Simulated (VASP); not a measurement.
# HfRu (Pm-3m) in VASP: single point with r2SCAN

Aim: the single point of HfRu with r2SCAN.

Everything below comes from runs of VASP 6.6.1. Logs are shortened: lines on timing, memory, paths and dates and some standing lists are left out, and cuts for length are marked.

### Step 1. The cell of the first run

The structure is cubic, space group Pm-3m (No. 221). Conventional cell: a = 3.231 Å, b = 3.231 Å, c = 3.231 Å, α = 90.00°, β = 90.00°, γ = 90.00°. Within 3.7 Å of Hf (site symmetry m-3m) lie 8 Ru at 2.80 Å and 6 Hf at 3.23 Å. Ru (site symmetry m-3m) has 8 Hf at 2.80 Å and 6 Ru at 3.23 Å within 3.7 Å.

### Step 2. Single point, r2SCAN

POSCAR

```
HfRu
1.0
    3.2307426200      0.0000000000      0.0000000000
    0.0000000000      3.2307426200      0.0000000000
    0.0000000000      0.0000000000      3.2307426200
Hf Ru
1 1
Direct
    0.0000000000      0.0000000000      0.0000000000
    0.5000000000      0.5000000000      0.5000000000
```

INCAR.step1

```
SYSTEM = HfRu
PREC = Accurate
ENCUT = 520
ISMEAR = -1
SIGMA = 0.05
LREAL = .FALSE.
LASPH = .TRUE.
NELM = 100
NBANDS = 19
GGA = PE
ALGO = Normal
EDIFF = 1E-4
LWAVE = .TRUE.
LCHARG = .FALSE.
```

INCAR.step2

```
SYSTEM = HfRu
PREC = Accurate
ENCUT = 520
EDIFF = 1E-6
ISMEAR = -1
SIGMA = 0.05
LREAL = .FALSE.
LASPH = .TRUE.
NELM = 100
ALGO = Normal
ISIF = 2
LWAVE = .FALSE.
LCHARG = .FALSE.
METAGGA = R2SCAN
LMIXTAU = .TRUE.
NBANDS = 19
ISTART = 1
```

KPOINTS

```
regular mesh
0
G
  14 14 14
  0 0 0
```

Potentials or basis: VASP PAW PBE potentials, release 64 (Hf_pv, Ru_pv).

Command:

```bash
cat potpaw_PBE.64/Hf_pv/POTCAR potpaw_PBE.64/Ru_pv/POTCAR > POTCAR
cp INCAR.step1 INCAR
mpirun -np 1 vasp_std > vasp.out
cp INCAR.step2 INCAR
mpirun -np 1 vasp_std > vasp.out
```

OUTCAR:

```text
SYSTEM = HfRu
   PREC = Accurate
   ENCUT = 520
   EDIFF = 1E-6
   ISMEAR = -1
   LREAL = .FALSE.
   LASPH = .TRUE.
   NELM = 100
   ISIF = 2
   METAGGA = R2SCAN
   ISTART = 1

 ion  position               nearest neighbor table
   1  0.000  0.000  0.000-   2 2.80   2 2.80   2 2.80   2 2.80   2 2.80   2 2.80   2 2.80   2 2.80

   2  0.500  0.500  0.500-   1 2.80   1 2.80   1 2.80   1 2.80   1 2.80   1 2.80   1 2.80   1 2.80

  LATTYP: Found a simple cubic cell.
 ALAT       =     3.2307426200

  Lattice vectors:

 A1 = (   3.2307426200,   0.0000000000,   0.0000000000)
 A2 = (   0.0000000000,   3.2307426200,   0.0000000000)
 A3 = (   0.0000000000,   0.0000000000,   3.2307426200)

Analysis of symmetry for initial positions (statically):
=====================================================================
 Subroutine PRICEL returns:
 Original cell was already a primitive cell.

 Routine SETGRP: Setting up the symmetry group for a
 simple cubic supercell.

 Subroutine GETGRP returns: Found 48 space group operations
 (whereof 48 operations were pure point group operations)
 out of a pool of 48 trial point group operations.

The static configuration has the point symmetry O_h .

Analysis of symmetry for dynamics (positions and initial velocities):
=====================================================================
 Subroutine PRICEL returns:
 Original cell was already a primitive cell.

 Routine SETGRP: Setting up the symmetry group for a
 simple cubic supercell.

 Subroutine GETGRP returns: Found 48 space group operations
 (whereof 48 operations were pure point group operations)
 out of a pool of 48 trial point group operations.

The dynamic configuration has the point symmetry O_h .

 Subroutine INISYM returns: Found 48 space group operations
 (whereof 48 operations are pure point group operations),
 and found     1 'primitive' translations

----------------------------------------------------------------------------------------

                                     Primitive cell

  volume of cell :      33.7215

  direct lattice vectors                    reciprocal lattice vectors
     3.230742620  0.000000000  0.000000000     0.309526359  0.000000000  0.000000000
     0.000000000  3.230742620  0.000000000     0.000000000  0.309526359  0.000000000
     0.000000000  0.000000000  3.230742620     0.000000000  0.000000000  0.309526359

  length of vectors
     3.230742620  3.230742620  3.230742620     0.309526359  0.309526359  0.309526359

  position of ions in fractional coordinates (direct lattice)
     0.000000000  0.000000000  0.000000000
     0.500000000  0.500000000  0.500000000

  ion indices of the primitive-cell ions
   primitive index   ion index
                 1           1
                 2           2

----------------------------------------------------------------------------------------

 KPOINTS: regular mesh

Automatic generation of k-mesh.
 Grid dimensions read from file:
 generate k-points for:   14   14   14

 Generating k-lattice:

  Cartesian coordinates                     Fractional coordinates (reciprocal lattice)
     0.022109026  0.000000000  0.000000000     0.071428571  0.000000000  0.000000000
     0.000000000  0.022109026  0.000000000     0.000000000  0.071428571  0.000000000
     0.000000000  0.000000000  0.022109026     0.000000000  0.000000000  0.071428571

  Length of vectors
     0.022109026  0.022109026  0.022109026

  Shift w.r.t. Gamma in fractional coordinates (k-lattice)
     0.000000000  0.000000000  0.000000000

 Subroutine IBZKPT returns following result:
 ===========================================

 Found    120 irreducible k-points:

 Following reciprocal coordinates:
            Coordinates               Weight
  0.000000  0.000000  0.000000      1.000000
  0.071429  0.000000  0.000000      6.000000
  0.142857  0.000000  0.000000      6.000000
  0.214286  0.000000  0.000000      6.000000
  0.285714  0.000000  0.000000      6.000000
  0.357143  0.000000  0.000000      6.000000
[... 16 lines left out ...]
  0.285714  0.214286  0.000000     24.000000
  0.357143  0.214286  0.000000     24.000000
 [... further k-points ...]
   k-points           NKPTS =    120   k-points in BZ     NKDIM =    120   number of bands    NBANDS=     19
   number of dos      NEDOS =    301   number of ions     NIONS =      2
   total plane-waves  NPLWV =  13824
   dimension x,y,z NGX =    24 NGY =   24 NGZ =   24
   dimension x,y,z NGXF=    48 NGYF=   48 NGZF=   48
   ions per type =               1   1
   NGX,Y,Z   is equivalent  to a cutoff of  12.35, 12.35, 12.35 a.u.
   NGXF,Y,Z  is equivalent  to a cutoff of  24.70, 24.70, 24.70 a.u.
 SYSTEM =  HfRu
   PREC   = accura    normal or accurate (medium, high low for compatibility)
   ISTART =      1    job   : 0-new  1-cont  2-samecut
   ICHARG =      0    charge: 1-file 2-atom 10-const
   ISPIN  =      1    spin polarized calculation?
   LNONCOLLINEAR =      F non collinear calculations
   LSORBIT =      F    spin-orbit coupling
   LASPH  =      T    aspherical Exc in radial PAW
   ENCUT  =  520.0 eV  38.22 Ry    6.18 a.u.   6.01  6.01  6.01*2*pi/ulx,y,z
   NELM   =    100;   NELMIN=  2; NELMDL=  0     # of ELM steps
   EDIFF  = 0.1E-05   stopping-criterion for ELM
   LREAL  =      F    real-space projection
   EDIFFG = 0.1E-04   stopping-criterion for IOM
   NSW    =      0    number of steps for IOM
   IBRION =     -1    ionic relax: 0-MD 1-quasi-New 2-CG
   NFREE  =      0    steps in history (QN), initial steepest desc. (CG)
   ISIF   =      2    stress and relaxation
   ISYM   =      2    0-nonsym 1-usesym 2-fastsym
   POTIM  = 0.5000    time-step for ionic-motion
   TEBEG  =    0.0;   TEEND  =   0.0 temperature during run
   PSTRESS=    0.0 pullay stress
   NELECT =      24.0000    total number of electrons
   NUPDOWN=      -1.0000    fix difference up-down
   EMIN   =  10.00;   EMAX   =-10.00  energy-range for DOS
   EFERMI =   0.00;   METHOD = LEGACY
   ISMEAR =    -1;   SIGMA  =   0.05  broadening in eV -4-tet -1-fermi 0-gaus
   EFERMI_NEDOS =   21; number of points for ismear=-14 and -15
   IALGO  =     38    algorithm
   IMIX   =      4    mixing-type and parameters
     AMIX     =   0.40;   BMIX     =  1.00
     AMIX_MAG =   1.60;   BMIX_MAG =  1.00
  volume/ion in A,a.u.               =      16.86       113.78
  Fermi-wavevector in a.u.,A,eV,Ry     =   1.461648  2.762115 29.067701  2.136416
  Thomas-Fermi vector in A             =   2.577955
   LORBIT       =      0    0 simple, 1 ext, 2 COOP (PROOUT), +10 PAW based schemes
   METAGGA = R2SCAN    functional components
   LHFCALC =     F    Hartree Fock is set to
   AEXX    =    0.0000 exact exchange contribution
   IVDW    =     0    specifies the selected vdW correction
   LEPSILON=     F    determine dielectric tensor
   LRPA    =     F    only Hartree local field effects (RPA)
 non-spin polarized calculation
  energy-cutoff  :      520.00
  volume of cell :       33.72
 maximum number of plane-waves:       928
   NGX = 13   NGY = 13   NGZ = 13

 number of electron      24.0000011 magnetization

 Free energy of the ion-electron system (eV)
  ---------------------------------------------------
  ext. energy  EPLUGINS =         0.00000000
  ---------------------------------------------------
  free energy    TOTEN  =       -72.38420430 eV

  energy without entropy =      -72.38147778  energy(sigma->0) =      -72.38284104

 E-fermi :   8.5605     XC(G=0): -13.8044

 val. band max:        8.5341519618   @ k =   0.5000   0.3571   0.0000
 cond. band min:       8.6334168283   @ k =   0.5000   0.1429   0.0000
 fundamental gap:      0.0992648665
 Fermi energy:         8.5604673348

 k-point     1 :       0.0000    0.0000    0.0000
  band No.  band energies     occupation
      1     -35.5199      2.00000
      2     -35.5199      2.00000
      3     -35.5199      2.00000
      4     -23.1771      2.00000
      5     -23.1771      2.00000
      6     -23.1771      2.00000
[... 11 lines left out ...]
     18      17.2744      0.00000
     19      17.2744      0.00000

 k-point     2 :       0.0714    0.0000    0.0000
  band No.  band energies     occupation
      1     -35.5244      2.00000
      2     -35.5193      2.00000
      3     -35.5193      2.00000
      4     -23.1982      2.00000
      5     -23.1766      2.00000
      6     -23.1766      2.00000
[... 11 lines left out ...]
     18      16.9290      0.00000
     19      17.9036      0.00000

 k-point     3 :       0.1429    0.0000    0.0000
  band No.  band energies     occupation
      1     -35.5370      2.00000
      2     -35.5174      2.00000
      3     -35.5174      2.00000
      4     -23.2568      2.00000
      5     -23.1753      2.00000
      6     -23.1753      2.00000
[... 11 lines left out ...]
     18      16.1091      0.00000
     19      17.7144      0.00000

 k-point     4 :       0.2143    0.0000    0.0000
  band No.  band energies     occupation
      1     -35.5552      2.00000
      2     -35.5147      2.00000
      3     -35.5147      2.00000
      4     -23.3404      2.00000
      5     -23.1735      2.00000
      6     -23.1735      2.00000
[... 11 lines left out ...]
     18      15.2314      0.00000
     19      17.7145      0.00000

 k-point     5 :       0.2857    0.0000    0.0000
  band No.  band energies     occupation
      1     -35.5753      2.00000
      2     -35.5116      2.00000
      3     -35.5116      2.00000
      4     -23.4317      2.00000
      5     -23.1714      2.00000
      6     -23.1714      2.00000
[... 11 lines left out ...]
     18      14.6927      0.00000
     19      17.7144      0.00000
[... 334 lines left out ...]
      2     -35.5269      2.00000
      3     -35.5046      2.00000
      4     -23.5701      2.00000
      5     -23.2307      2.00000
      6     -23.1600      2.00000
[... 11 lines left out ...]
     18      15.1368      0.00000
     19      17.7142      0.00000

 k-point    22 :       0.2143    0.2143    0.0000
  band No.  band energies     occupation
      1     -35.5567      2.00000
      2     -35.5486      2.00000
      3     -35.5100      2.00000
      4     -23.3432      2.00000
      5     -23.3036      2.00000
      6     -23.1650      2.00000
[... 11 lines left out ...]
     18      16.6038      0.00000
     19      17.7135      0.00000

 k-point    23 :       0.2857    0.2143    0.0000
  band No.  band energies     occupation
      1     -35.5750      2.00000
      2     -35.5506      2.00000
      3     -35.5073      2.00000
      4     -23.4113      2.00000
      5     -23.3097      2.00000
      6     -23.1602      2.00000
[... 11 lines left out ...]
     18      16.0374      0.00000
     19      17.7139      0.00000

 k-point    24 :       0.3571    0.2143    0.0000
  band No.  band energies     occupation
      1     -35.5940      2.00000
      2     -35.5497      2.00000
      3     -35.5049      2.00000
      4     -23.4833      2.00000
      5     -23.3036      2.00000
      6     -23.1559      2.00000
[... 11 lines left out ...]
     18      15.4692      0.00000
     19      17.7141      0.00000

 [... further k-points ...]

------------------------ aborting loop because EDIFF is reached ----------------------------------------

  FORCE on cell =-STRESS in cart. coord.  units (eV):
  Direction    XX          YY          ZZ          XY          YZ          ZX
  --------------------------------------------------------------------------------------
  -------------------------------------------------------------------------------------
  Total       -0.2064451     -0.2064451     -0.2064451     -0.0000000      0.0000000     -0.0000000
  in kB       -9.8086232     -9.8086232     -9.8086232     -0.0000000      0.0000000     -0.0000000
  external PRESSURE =      -9.8086232 kB  Pullay stress =       0.0000000 kB

 VOLUME and BASIS-vectors are now :
 -----------------------------------------------------------------------------
  energy-cutoff  :      520.00
  volume of cell :       33.72
      direct lattice vectors                 reciprocal lattice vectors
     3.230742620  0.000000000  0.000000000     0.309526359  0.000000000  0.000000000
     0.000000000  3.230742620  0.000000000     0.000000000  0.309526359  0.000000000
     0.000000000  0.000000000  3.230742620     0.000000000  0.000000000  0.309526359

 POSITION                                       TOTAL-FORCE (eV/Angst)
 -----------------------------------------------------------------------------------
      0.00000      0.00000      0.00000         0.000000      0.000000      0.000000
      1.61537      1.61537      1.61537         0.000000      0.000000      0.000000
 -----------------------------------------------------------------------------------
    total drift:                                0.000000      0.000000     -0.000000

  FREE ENERGIE OF THE ION-ELECTRON SYSTEM (eV)
  ---------------------------------------------------
  free  energy   TOTEN  =       -72.3842042973 eV

  energy  without entropy=      -72.3814777772  energy(sigma->0) =      -72.38284104
```

Wall time 3.1 min (1 thread of AMD EPYC 9R45 (Zen 5), shared host); peak memory 0.17 GiB.

Results:

* Free energy: -72.3842 eV
* Pressure: -1.0 GPa
* Band gap on the k mesh: zero (bands 12 and 13 overlap by 1.72 eV)

Levels at points of the mesh, in eV from the Fermi level:
| k point | band 9 | band 10 | band 11 | band 12 | band 13 | band 14 | band 15 | band 16 |
| --- | --- | --- | --- | --- | --- | --- | --- | --- |
| (0.00, 0.00, 0.00) | -5.18 | -1.84 | -1.84 | -1.84 | 2.29 | 2.29 | 5.87 | 5.87 |
| (0.50, 0.00, 0.00) | -3.42 | -2.05 | -2.05 | -1.13 | -0.89 | 1.22 | 1.57 | 1.57 |
| (0.50, 0.50, 0.00) | -3.41 | -3.41 | 0.09 | 0.83 | 1.03 | 1.03 | 2.97 | 5.80 |
| (0.50, 0.50, 0.50) | -3.33 | -1.96 | -1.96 | -1.96 | 0.17 | 0.17 | 6.57 | 6.57 |

Caveat: the PAW data sets were made with another functional, which shifts forces and pressure a little; spin-orbit coupling is left out, which moves the levels of the heavy elements.

The gap in the log of VASP goes by the Fermi energy; the results here count the filled bands.